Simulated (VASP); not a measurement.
Crystal: YC2.

```
Y C
1.0
    -1.83855    1.83855    3.09410
     1.83855   -1.83855    3.09410
     1.83855    1.83855   -3.09410
Y C
1 2
Direct
  0.00000 0.00000 0.00000
  0.60490 0.60490 0.00000
  0.39510 0.39510 0.00000
```

- Program: VASP 6.6.1
- Task: single point
- Functional: PBE
- Potentials or basis: VASP PAW PBE potentials, release 64 (Y_sv, C)
- Cutoff: 900 eV
- k mesh: 7 × 7 × 7
- Occupations: gaussian, width 0.02 eV
- Spin: no spin polarisation

On this cell: pressure 0.4 GPa; largest force 0.251 eV/Å; band gap on the k mesh none (metal or under the smearing width).

The same run follows on a disturbed copy (grid = ENCUT=900 k=7x7x7 ISMEAR=0 SIGMA=0.02 PREC=Accurate EDIFF=1e-08 LREAL=False ADDGRID=False LASPH=True; atoms moved at random, drawn with an rms of 0.1 Å):

```
CELL_PARAMETERS angstrom
-1.83855 1.83855 3.09410
1.83855 -1.83855 3.09410
1.83855 1.83855 -3.09410
ATOMIC_POSITIONS crystal
Y 0.99758 0.99133 0.98382
C 0.60966 0.60937 0.02127
C 0.37883 0.38331 0.95602
```

Task: What changes?

Result: The energy (extrapolated to zero smearing) moves by +91.0 meV/atom; pressure 8.3 GPa; largest force 5.879 eV/Å; band gap on the k mesh none (metal or under the smearing width).

Forces in eV/Å, atoms in the order of the input:
```
Y    0.181 -0.044 -0.083
C   -0.042  0.079  5.878
C   -0.138 -0.035 -5.796
```

Stress tensor (GPa, compression positive):
```
 0.52  0.97  3.63
 0.97  0.60  4.17
 3.63  4.17 23.67
```

Timing: of two timed runs behind this (PBE single point; inputs of 3 atoms), the shorter took 85 s of wall time and the longer 5.1 min, on one MPI rank of Intel Xeon Platinum 8488C (Sapphire Rapids). Launch command: `mpirun -np 1 vasp_std > vasp.out`. The hosts were shared with other jobs.
